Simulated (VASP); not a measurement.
# CdS (Greenockite) (P6_3mc) in VASP: a series of runs

The runs below take CdS (Greenockite) through single point, with PBEsol+D3(BJ), PBEsol+D4, PBEsol.

All numbers are computed with VASP 6.6.1; they aren't measurements. Logs are shortened: lines on timing, memory, paths and dates and some standing lists are left out, and cuts for length are marked.

**Experimental background.**

From “Isotope dependence of band-gap energy”, 2008, arxiv:0807.2152, for a bulk crystal of CdS: band gap 2.5809 ± 0.0002 eV.

The runs below are set against these values where they give the same quantity.

### Step 1. The cell of the first run

The structure is hexagonal, space group P6_3mc (No. 186). Conventional cell: a = 4.088 Å, b = 4.088 Å, c = 6.659 Å, α = 90.00°, β = 90.00°, γ = 120.00°. Within 3.3 Å of Cd (site symmetry 3m) lie 4 S at 2.50 Å. S (site symmetry 3m) has 4 Cd at 2.50 Å within 3.3 Å.

### Step 2. Single point, PBEsol+D3(BJ)

Input file INCAR:

```
SYSTEM = CdS
ALGO = Normal ; EDIFF = 1E-6
ENCUT = 520 ; GGA = PS
ISIF = 2 ; ISMEAR = -1
IVDW = 12 ; LASPH = .True.
LCHARG = .True. ; LELF = .True.
LREAL = .False. ; LVHAR = .True.
LWAVE = .False. ; NBANDS = 26
NELM = 80 ; PREC = Accurate
SIGMA = 0.05
```

Input file KPOINTS:

```
k-points
0
Gamma
  7 7 4
  0 0 0
```

Input file POSCAR:

```
CdS
1.0
    4.0881545595      0.0000000000      0.0000000000
   -2.0440772798      3.5404457031      0.0000000000
    0.0000000000      0.0000000000      6.6593152353
Cd S
2 2
Direct
    0.6666666667      0.3333333333      0.4994884899
    0.3333333333      0.6666666667     -0.0005115101
    0.6666666667      0.3333333333      0.8755115101
    0.3333333333      0.6666666667      0.3755115101
```

Potentials or basis: VASP PAW PBE potentials, release 64 (Cd, S).

The run is started by

```bash
$ cat potpaw_PBE.64/Cd/POTCAR potpaw_PBE.64/S/POTCAR > POTCAR
$ mpirun -np 1 vasp_std > vasp.out
```

OUTCAR:

```text
SYSTEM = CdS
   EDIFF = 1E-6
   ENCUT = 520
   GGA = PS
   ISIF = 2
   ISMEAR = -1
   IVDW = 12
   LASPH = .True.
   LREAL = .False.
   NELM = 80
   PREC = Accurate
 IVDW          = 12

 ion  position               nearest neighbor table
   1  0.667  0.333  0.499-   4 2.50   4 2.50   4 2.50   3 2.50
   2  0.333  0.667  0.999-   3 2.50   3 2.50   3 2.50   4 2.50
   3  0.667  0.333  0.876-   2 2.50   2 2.50   2 2.50   1 2.50
   4  0.333  0.667  0.376-   1 2.50   1 2.50   1 2.50   2 2.50

  LATTYP: Found a hexagonal cell.
 ALAT       =     4.0881545595
 C/A-ratio  =     1.6289294200

  Lattice vectors:

 A1 = (   4.0881545595,   0.0000000000,   0.0000000000)
 A2 = (  -2.0440772798,   3.5404457031,   0.0000000000)
 A3 = (   0.0000000000,   0.0000000000,   6.6593152353)

Analysis of symmetry for initial positions (statically):
=====================================================================
 Subroutine PRICEL returns:
 Original cell was already a primitive cell.

 Routine SETGRP: Setting up the symmetry group for a
 hexagonal supercell.

 Subroutine GETGRP returns: Found 12 space group operations
 (whereof  6 operations were pure point group operations)
 out of a pool of 24 trial point group operations.

The static configuration has the point symmetry C_3v.
 The point group associated with its full space group is C_6v.

Analysis of symmetry for dynamics (positions and initial velocities):
=====================================================================
 Subroutine PRICEL returns:
 Original cell was already a primitive cell.

 Routine SETGRP: Setting up the symmetry group for a
 hexagonal supercell.

 Subroutine GETGRP returns: Found 12 space group operations
 (whereof  6 operations were pure point group operations)
 out of a pool of 24 trial point group operations.

The dynamic configuration has the point symmetry C_3v.
 The point group associated with its full space group is C_6v.

 Subroutine INISYM returns: Found 12 space group operations
 (whereof  6 operations are pure point group operations),
 and found     1 'primitive' translations

----------------------------------------------------------------------------------------

                                     Primitive cell

  volume of cell :      96.3862

  direct lattice vectors                    reciprocal lattice vectors
     4.088154560  0.000000000  0.000000000     0.244609147  0.141225157  0.000000000
    -2.044077280  3.540445703  0.000000000     0.000000000  0.282450314  0.000000000
     0.000000000  0.000000000  6.659315235     0.000000000  0.000000000  0.150165590

  length of vectors
     4.088154560  4.088154560  6.659315235     0.282450314  0.282450314  0.150165590

  position of ions in fractional coordinates (direct lattice)
     0.666666667  0.333333333  0.499488490
     0.333333333  0.666666667  0.999488490
     0.666666667  0.333333333  0.875511510
     0.333333333  0.666666667  0.375511510

  ion indices of the primitive-cell ions
   primitive index   ion index
                 1           1
                 2           2
                 3           3
                 4           4

----------------------------------------------------------------------------------------

 KPOINTS: k-points

Automatic generation of k-mesh.
 Grid dimensions read from file:
 generate k-points for:    7    7    4

 Generating k-lattice:

  Cartesian coordinates                     Fractional coordinates (reciprocal lattice)
     0.034944164  0.020175022  0.000000000     0.142857143  0.000000000  0.000000000
     0.000000000  0.040350045  0.000000000     0.000000000  0.142857143  0.000000000
     0.000000000  0.000000000  0.037541397     0.000000000  0.000000000  0.250000000

  Length of vectors
     0.040350045  0.040350045  0.037541397

  Shift w.r.t. Gamma in fractional coordinates (k-lattice)
     0.000000000  0.000000000  0.000000000

 Subroutine IBZKPT returns following result:
 ===========================================

 Found     24 irreducible k-points:

 Following reciprocal coordinates:
            Coordinates               Weight
  0.000000  0.000000  0.000000      1.000000
  0.142857  0.000000  0.000000      6.000000
  0.285714  0.000000  0.000000      6.000000
  0.428571  0.000000  0.000000      6.000000
  0.142857  0.142857  0.000000      6.000000
  0.285714  0.142857  0.000000     12.000000
[... 16 lines left out ...]
  0.428571  0.142857  0.500000      6.000000
  0.285714  0.285714  0.500000      6.000000
   k-points           NKPTS =     24   k-points in BZ     NKDIM =     24   number of bands    NBANDS=     26
   number of dos      NEDOS =    301   number of ions     NIONS =      4
   total plane-waves  NPLWV =  45000
   dimension x,y,z NGX =    30 NGY =   30 NGZ =   50
   dimension x,y,z NGXF=    60 NGYF=   60 NGZF=  100
   ions per type =               2   2
   NGX,Y,Z   is equivalent  to a cutoff of  12.20, 12.20, 12.48 a.u.
   NGXF,Y,Z  is equivalent  to a cutoff of  24.40, 24.40, 24.96 a.u.
 SYSTEM =  CdS
   PREC   = accura    normal or accurate (medium, high low for compatibility)
   ISTART =      0    job   : 0-new  1-cont  2-samecut
   ICHARG =      2    charge: 1-file 2-atom 10-const
   ISPIN  =      1    spin polarized calculation?
   LNONCOLLINEAR =      F non collinear calculations
   LSORBIT =      F    spin-orbit coupling
   LASPH  =      T    aspherical Exc in radial PAW
   ENCUT  =  520.0 eV  38.22 Ry    6.18 a.u.   7.60  7.60 12.38*2*pi/ulx,y,z
   NELM   =     80;   NELMIN=  2; NELMDL= -5     # of ELM steps
   EDIFF  = 0.1E-05   stopping-criterion for ELM
   LREAL  =      F    real-space projection
   EDIFFG = 0.1E-04   stopping-criterion for IOM
   NSW    =      0    number of steps for IOM
   IBRION =     -1    ionic relax: 0-MD 1-quasi-New 2-CG
   NFREE  =      0    steps in history (QN), initial steepest desc. (CG)
   ISIF   =      2    stress and relaxation
   ISYM   =      2    0-nonsym 1-usesym 2-fastsym
   POTIM  = 0.5000    time-step for ionic-motion
   TEBEG  =    0.0;   TEEND  =   0.0 temperature during run
   PSTRESS=    0.0 pullay stress
   NELECT =      36.0000    total number of electrons
   NUPDOWN=      -1.0000    fix difference up-down
   EMIN   =  10.00;   EMAX   =-10.00  energy-range for DOS
   EFERMI =   0.00;   METHOD = LEGACY
   ISMEAR =    -1;   SIGMA  =   0.05  broadening in eV -4-tet -1-fermi 0-gaus
   EFERMI_NEDOS =   21; number of points for ismear=-14 and -15
   IALGO  =     38    algorithm
   IMIX   =      4    mixing-type and parameters
     AMIX     =   0.40;   BMIX     =  1.00
     AMIX_MAG =   1.60;   BMIX_MAG =  1.00
  volume/ion in A,a.u.               =      24.10       162.61
  Fermi-wavevector in a.u.,A,eV,Ry     =   1.178974  2.227937 18.911807  1.389979
  Thomas-Fermi vector in A             =   2.315293
   LORBIT       =      0    0 simple, 1 ext, 2 COOP (PROOUT), +10 PAW based schemes
   GGA     = PS    functional components
   LHFCALC =     F    Hartree Fock is set to
   AEXX    =    0.0000 exact exchange contribution
   IVDW    =    12    specifies the selected vdW correction
   LEPSILON=     F    determine dielectric tensor
   LRPA    =     F    only Hartree local field effects (RPA)
 non-spin polarized calculation
  energy-cutoff  :      520.00
  volume of cell :       96.39
 maximum number of plane-waves:      2621
   NGX = 15   NGY = 15   NGZ = 25

 number of electron      36.0000018 magnetization

 Free energy of the ion-electron system (eV)
  ---------------------------------------------------
  ext. energy  EPLUGINS =         0.00000000
  ---------------------------------------------------
  free energy    TOTEN  =       -13.61306202 eV

  energy without entropy =      -13.61306178  energy(sigma->0) =      -13.61306190

 E-fermi :   2.0698     XC(G=0):  -9.5081

 val. band max:        1.4673890001   @ k =   0.0000   0.0000   0.0000
 cond. band min:       2.6169959503   @ k =   0.0000   0.0000   0.0000
 fundamental gap:      1.1496069502
 Fermi energy:         2.0698405134

 k-point     1 :       0.0000    0.0000    0.0000
  band No.  band energies     occupation
      1     -11.1085      2.00000
      2     -10.6343      2.00000
      3      -6.3588      2.00000
      4      -6.3479      2.00000
      5      -6.3479      2.00000
      6      -6.2554      2.00000
[... 18 lines left out ...]
     25       8.9913      0.00000
     26       9.1392      0.00000

 k-point     2 :       0.1429    0.0000    0.0000
  band No.  band energies     occupation
      1     -11.0305      2.00000
      2     -10.6002      2.00000
      3      -6.3334      2.00000
      4      -6.3164      2.00000
      5      -6.2952      2.00000
      6      -6.2186      2.00000
[... 18 lines left out ...]
     25       8.9523      0.00000
     26       9.4443      0.00000

 k-point     3 :       0.2857    0.0000    0.0000
  band No.  band energies     occupation
      1     -10.8446      2.00000
      2     -10.5323      2.00000
      3      -6.2784      2.00000
      4      -6.2585      2.00000
      5      -6.1593      2.00000
      6      -6.1076      2.00000
[... 18 lines left out ...]
     25       9.6128      0.00000
     26       9.9387      0.00000

 k-point     4 :       0.4286    0.0000    0.0000
  band No.  band energies     occupation
      1     -10.6744      2.00000
      2     -10.4978      2.00000
      3      -6.2522      2.00000
      4      -6.2287      2.00000
      5      -6.0537      2.00000
      6      -6.0279      2.00000
[... 18 lines left out ...]
     25       9.8165      0.00000
     26      11.2939      0.00000
[... 496 lines left out ...]
      1     -10.5982      2.00000
      2     -10.5982      2.00000
      3      -6.1981      2.00000
      4      -6.1981      2.00000
      5      -6.1422      2.00000
      6      -6.1422      2.00000
[... 18 lines left out ...]
     25       9.6213      0.00000
     26       9.6213      0.00000

 k-point    23 :       0.4286    0.1429    0.5000
  band No.  band energies     occupation
      1     -10.5465      2.00000
      2     -10.5465      2.00000
      3      -6.1919      2.00000
      4      -6.1919      2.00000
      5      -6.1226      2.00000
      6      -6.1226      2.00000
[... 18 lines left out ...]
     25      10.1901      0.00000
     26      10.1901      0.00000

 k-point    24 :       0.2857    0.2857    0.5000
  band No.  band energies     occupation
      1     -10.5348      2.00000
      2     -10.5348      2.00000
      3      -6.1624      2.00000
      4      -6.1624      2.00000
      5      -6.1265      2.00000
      6      -6.1265      2.00000
[... 18 lines left out ...]
     25      10.0979      0.00000
     26      10.0979      0.00000

------------------------ aborting loop because EDIFF is reached ----------------------------------------

 Edisp (eV)   -1.11849

 E8    (eV) :    -0.7069

  FORCE on cell =-STRESS in cart. coord.  units (eV):
  Direction    XX          YY          ZZ          XY          YZ          ZX
  --------------------------------------------------------------------------------------
  -------------------------------------------------------------------------------------
  Total       0.10481     0.10481     0.12556    -0.00000     0.00000     0.00000
  in kB       1.74228     1.74228     2.08718    -0.00000     0.00000     0.00000
  external pressure =        1.86 kB  Pullay stress =        0.00 kB

 VOLUME and BASIS-vectors are now :
 -----------------------------------------------------------------------------
  energy-cutoff  :      520.00
  volume of cell :       96.39
      direct lattice vectors                 reciprocal lattice vectors
     4.088154560  0.000000000  0.000000000     0.244609147  0.141225157  0.000000000
    -2.044077280  3.540445703  0.000000000     0.000000000  0.282450314  0.000000000
     0.000000000  0.000000000  6.659315235     0.000000000  0.000000000  0.150165590

 POSITION                                       TOTAL-FORCE (eV/Angst)
 -----------------------------------------------------------------------------------
      2.04408      1.18015      3.32625        -0.000000     -0.000000     -0.004981
     -0.00000      2.36030      6.65591         0.000000      0.000000     -0.004981
      2.04408      1.18015      5.83031        -0.000000      0.000000      0.004981
     -0.00000      2.36030      2.50065         0.000000     -0.000000      0.004981
 -----------------------------------------------------------------------------------
    total drift:                                0.000000      0.000000      0.000543

  FREE ENERGIE OF THE ION-ELECTRON SYSTEM (eV)
  ---------------------------------------------------
  free  energy   TOTEN  =       -14.7315482336 eV

  energy  without entropy=      -14.7315480006  energy(sigma->0) =      -14.73154812
```

Run time: 32 s. Hardware: 1 thread of AMD EPYC 9R45 (Zen 5), shared host; peak memory 0.19 GiB.

Results:

```yaml
Free_energy: -14.7315 eV
Pressure: 0.2 GPa
Largest_force: 0.005 eV/Å
Band_gap_on_the_k_mesh: 1.15 eV, direct
Dispersion_energy_per_atom: -0.280 eV
```

Forces on the atoms (eV/Å):
```
Cd   0.000  0.000 -0.005
Cd   0.000  0.000 -0.005
S    0.000  0.000  0.005
S    0.000  0.000  0.005
```

Caveat: three body term missing; the PAW data sets were made with another functional, which shifts forces and pressure a little.

[end of part 1 of 2]
